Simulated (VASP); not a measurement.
# YbAl3 (Pm-3m) in VASP: further runs, part 2 of 2

VASP 6.6.1. Earlier steps stand in the parts before.

**3. Single point, BLYP**

INCAR reads:

```
SYSTEM = YbAl3
AGGAC = 1.0
AGGAX = 1.0
ALDAC = 0.0
ALDAX = 1.0
ALGO = Normal
EDIFF = 1E-7
ENCUT = 520
GGA = B5
ISIF = 2
ISMEAR = 1
LASPH = .TRUE.
LCHARG = .FALSE.
LREAL = .FALSE.
LWAVE = .FALSE.
NBANDS = 24
NELM = 60
PREC = Accurate
SIGMA = 0.15
```

KPOINTS reads:

```
k-points
0
G
  6 6 6
  0 0 0
```

POSCAR reads:

```
YbAl3
1.0
    4.2921000000      0.0000000000      0.0000000000
    0.0000000000      4.2921000000      0.0000000000
    0.0000000000      0.0000000000      4.2921000000
Yb Al
1 3
Direct
    0.0000000000      0.0000000000      0.0000000000
    0.0000000000      0.5000000000      0.5000000000
    0.5000000000      0.5000000000      0.0000000000
    0.5000000000      0.0000000000      0.5000000000
```

Potentials or basis: VASP PAW PBE potentials, release 64 (Yb, Al).

Launch:

```
> cat potpaw_PBE.64/Yb/POTCAR potpaw_PBE.64/Al/POTCAR > POTCAR
> mpirun -np 1 vasp_std > vasp.out
```

OUTCAR:

```text
SYSTEM = YbAl3
   EDIFF = 1E-7
   ENCUT = 520
   GGA = B5
   ISIF = 2
   ISMEAR = 1
   LASPH = .TRUE.
   LREAL = .FALSE.
   NELM = 60
   PREC = Accurate

 ion  position               nearest neighbor table
   1  0.000  0.000  0.000-   2 3.03   3 3.03   4 3.03   2 3.03   4 3.03   2 3.03   3 3.03   2 3.03
                             3 3.03   4 3.03   4 3.03   3 3.03
   2  0.000  0.500  0.500-   1 3.03   3 3.03   4 3.03   1 3.03   3 3.03   1 3.03   4 3.03   1 3.03
                             3 3.03   4 3.03   3 3.03   4 3.03
   3  0.500  0.500  0.000-   1 3.03   2 3.03   4 3.03   2 3.03   4 3.03   1 3.03   4 3.03   4 3.03
                             1 3.03   2 3.03   2 3.03   1 3.03
   4  0.500  0.000  0.500-   1 3.03   2 3.03   3 3.03   1 3.03   3 3.03   2 3.03   3 3.03   3 3.03
                             1 3.03   2 3.03   1 3.03   2 3.03

  LATTYP: Found a simple cubic cell.
 ALAT       =     4.2921000000

  Lattice vectors:

 A1 = (   4.2921000000,   0.0000000000,   0.0000000000)
 A2 = (   0.0000000000,   4.2921000000,   0.0000000000)
 A3 = (   0.0000000000,   0.0000000000,   4.2921000000)

Analysis of symmetry for initial positions (statically):
[... 171 lines left out ...]
  energy without entropy =      -12.28203708  energy(sigma->0) =      -12.25528568

 E-fermi :   5.7100     XC(G=0):  -9.7716

 val. band max:        5.7078330872   @ k =   0.5000   0.5000   0.1667
 cond. band min:       5.7384004552   @ k =   0.5000   0.1667   0.1667
 fundamental gap:      0.0305673680
 Fermi energy:         5.7099604053

 k-point     1 :       0.0000    0.0000    0.0000
  band No.  band energies     occupation
      1     -45.1367      2.00000
      2     -17.6468      2.00000
      3     -17.6468      2.00000
      4     -17.6468      2.00000
      5      -3.2118      2.00000
      6       3.4719      2.00000
[... 529 lines left out ...]
     23      12.5670      0.00000
     24      12.5670      0.00000

------------------------ aborting loop because EDIFF is reached ----------------------------------------

  FORCE on cell =-STRESS in cart. coord.  units (eV):
  Direction    XX          YY          ZZ          XY          YZ          ZX
  --------------------------------------------------------------------------------------
  -------------------------------------------------------------------------------------
  Total        0.2043483      0.2043483      0.2043483      0.0000000      0.0000000     -0.0000000
  in kB        4.1406849      4.1406849      4.1406849      0.0000000      0.0000000     -0.0000000
  external PRESSURE =       4.1406849 kB  Pullay stress =       0.0000000 kB

 VOLUME and BASIS-vectors are now :
 -----------------------------------------------------------------------------
  energy-cutoff  :      520.00
  volume of cell :       79.07
      direct lattice vectors                 reciprocal lattice vectors
     4.292100000  0.000000000  0.000000000     0.232986184  0.000000000  0.000000000
     0.000000000  4.292100000  0.000000000     0.000000000  0.232986184  0.000000000
     0.000000000  0.000000000  4.292100000     0.000000000  0.000000000  0.232986184

 POSITION                                       TOTAL-FORCE (eV/Angst)
 -----------------------------------------------------------------------------------
      0.00000      0.00000      0.00000         0.000000      0.000000      0.000000
      0.00000      2.14605      2.14605         0.000000      0.000000      0.000000
      2.14605      2.14605      0.00000         0.000000      0.000000      0.000000
      2.14605      0.00000      2.14605         0.000000      0.000000      0.000000
 -----------------------------------------------------------------------------------
    total drift:                                0.000000      0.000000      0.000000

  FREE ENERGIE OF THE ION-ELECTRON SYSTEM (eV)
  ---------------------------------------------------
  free  energy   TOTEN  =       -12.2419099839 eV

  energy  without entropy=      -12.2820370756  energy(sigma->0) =      -12.25528568
```

OSZICAR:

```text
N       E                     dE             d eps       ncg     rms          rms(c)
DAV:   1     0.168934895202E+03    0.16893E+03   -0.11137E+04  1408   0.756E+03
DAV:   2     0.128158960686E+02   -0.15612E+03   -0.14605E+03  1376   0.716E+02
DAV:   3    -0.936809948469E+01   -0.22184E+02   -0.21569E+02  1504   0.125E+02
[... 23 lines left out ...]
DAV:  27    -0.122419113741E+02    0.64000E-05   -0.82105E-06  1640   0.153E-01    0.151E-02
DAV:  28    -0.122419097390E+02    0.16351E-05   -0.59406E-06  1784   0.106E-01    0.653E-03
DAV:  29    -0.122419098011E+02   -0.62122E-07   -0.27576E-06  1656   0.504E-02    0.677E-03
DAV:  30    -0.122419099638E+02   -0.16271E-06   -0.14948E-06  1408   0.872E-03    0.414E-03
DAV:  31    -0.122419099839E+02   -0.20053E-07   -0.12908E-07   848   0.217E-03
   1 F= -.12241910E+02 E0= -.12255286E+02  d E =0.401271E-01
```

stdout:

```text
POSCAR found type information on POSCAR YbAl
 POSCAR found :  2 types and       4 ions
 scaLAPACK will be used
 -----------------------------------------------------------------------------
|                                                                             |
|                                                                             |
|     You enforced a specific xc type in the INCAR file but a different       |
|     I HOPE YOU KNOW WHAT YOU ARE DOING!                                     |
|                                                                             |
 -----------------------------------------------------------------------------

 LDA part: xc-table for (Slater(with rela. corr.)+VWN5), standard interpolation
 POSCAR, INCAR and KPOINTS ok, starting setup
 FFT: planning ... GRIDC
 FFT: planning ... GRID_SOFT
 FFT: planning ... GRID
 WAVECAR not read
 entering main loop
```

Run time: 3.4 min. Hardware: 1 thread of AMD EPYC 7R13, shared host; peak memory 0.18 GiB.

What came out:

* Free energy: -12.2419 eV
* Pressure: 0.4 GPa
* Band gap on the k mesh: zero (an odd number of electrons rules out a gap without spin polarisation)

Caveat: the PAW data sets were made with another functional, which shifts forces and pressure a little; spin-orbit coupling is left out, which moves the levels of the heavy elements.

**4. Single point, LDA**

INCAR reads:

```
PREC     = Accurate       # precision mode
ENCUT    = 520            # plane-wave cutoff, eV
EDIFF    = 1E-7           # SCF threshold, eV
ISMEAR   = 1              # smearing method
SIGMA    = 0.15           # smearing width, eV
LREAL    = False          # projectors in reciprocal space
LASPH    = True           # aspherical terms in the spheres
NELM     = 80             # most SCF steps
ALGO     = Normal         # electronic algorithm
ISIF     = 2              # what is computed and relaxed
LWAVE    = False          # write WAVECAR
LCHARG   = False          # write CHGCAR
GGA      = CA             # functional
NBANDS   = 24             # bands
```

KPOINTS reads:

```
regular mesh
0
Gamma
  6 6 6
```

POSCAR is that of step 3.

Launch:

```
> cat potpaw_PBE.64/Yb/POTCAR potpaw_PBE.64/Al/POTCAR > POTCAR
> mpirun -np 1 vasp_std > vasp.out
```

Run time: 2.5 min. Hardware: 1 thread of AMD EPYC 7R13, shared host; peak memory 0.16 GiB.

Results (log left out):

```yaml
Free_energy: -18.1994 eV
Pressure: -6.9 GPa
Band_gap_on_the_k_mesh: zero (an odd number of electrons rules out a gap without spin polarisation)
```

Levels at points of the mesh, in eV from the Fermi level:
| k point | band 13 | band 14 | band 15 | band 16 | band 17 | band 18 | band 19 | band 20 |
| --- | --- | --- | --- | --- | --- | --- | --- | --- |
| (0.00, 0.00, 0.00) | -0.33 | -0.26 | -0.05 | -0.05 | -0.05 | 1.79 | 2.84 | 2.84 |
| (0.50, 0.00, 0.00) | -0.31 | -0.28 | -0.24 | -0.24 | 0.77 | 1.79 | 1.79 | 2.15 |
| (0.50, 0.50, 0.00) | -0.25 | -0.25 | -0.22 | 0.19 | 0.19 | 1.67 | 1.96 | 3.57 |
| (0.50, 0.50, 0.50) | -0.27 | -0.27 | -0.23 | -0.23 | -0.23 | -0.20 | 1.23 | 5.18 |

Caveat: the cell stands under tension; the PAW data sets were made with another functional, which shifts forces and pressure a little; spin-orbit coupling is left out, which moves the levels of the heavy elements.

**5. The runs side by side**

| level | gap on the mesh (eV) | pressure (GPa) |
| --- | --- | --- |
| PBEsol | none | -5.5 |
| BLYP | none | 0.4 |
| LDA | none | -6.9 |

Alike in all rows: task single point; potentials or basis VASP PAW PBE potentials, release 64 (Yb, Al); no spin polarisation; cell as given; k mesh 6 × 6 × 6; cutoff (eV) 520; smearing methfessel-paxton 0.15 eV.

The pressure there spans -6.9 GPa (LDA) to 0.4 GPa (BLYP); a positive pressure means that this level wants a larger cell, a negative one a smaller.

Caveats: the PAW data sets were made with another functional, which shifts forces and pressure a little; spin-orbit coupling is left out, which moves the levels of the heavy elements; the cell stands under tension (at least some runs).

Absolute energies hang on the potentials; compare differences alone.

The gap in the log of VASP goes by the Fermi energy; the results here count the filled bands.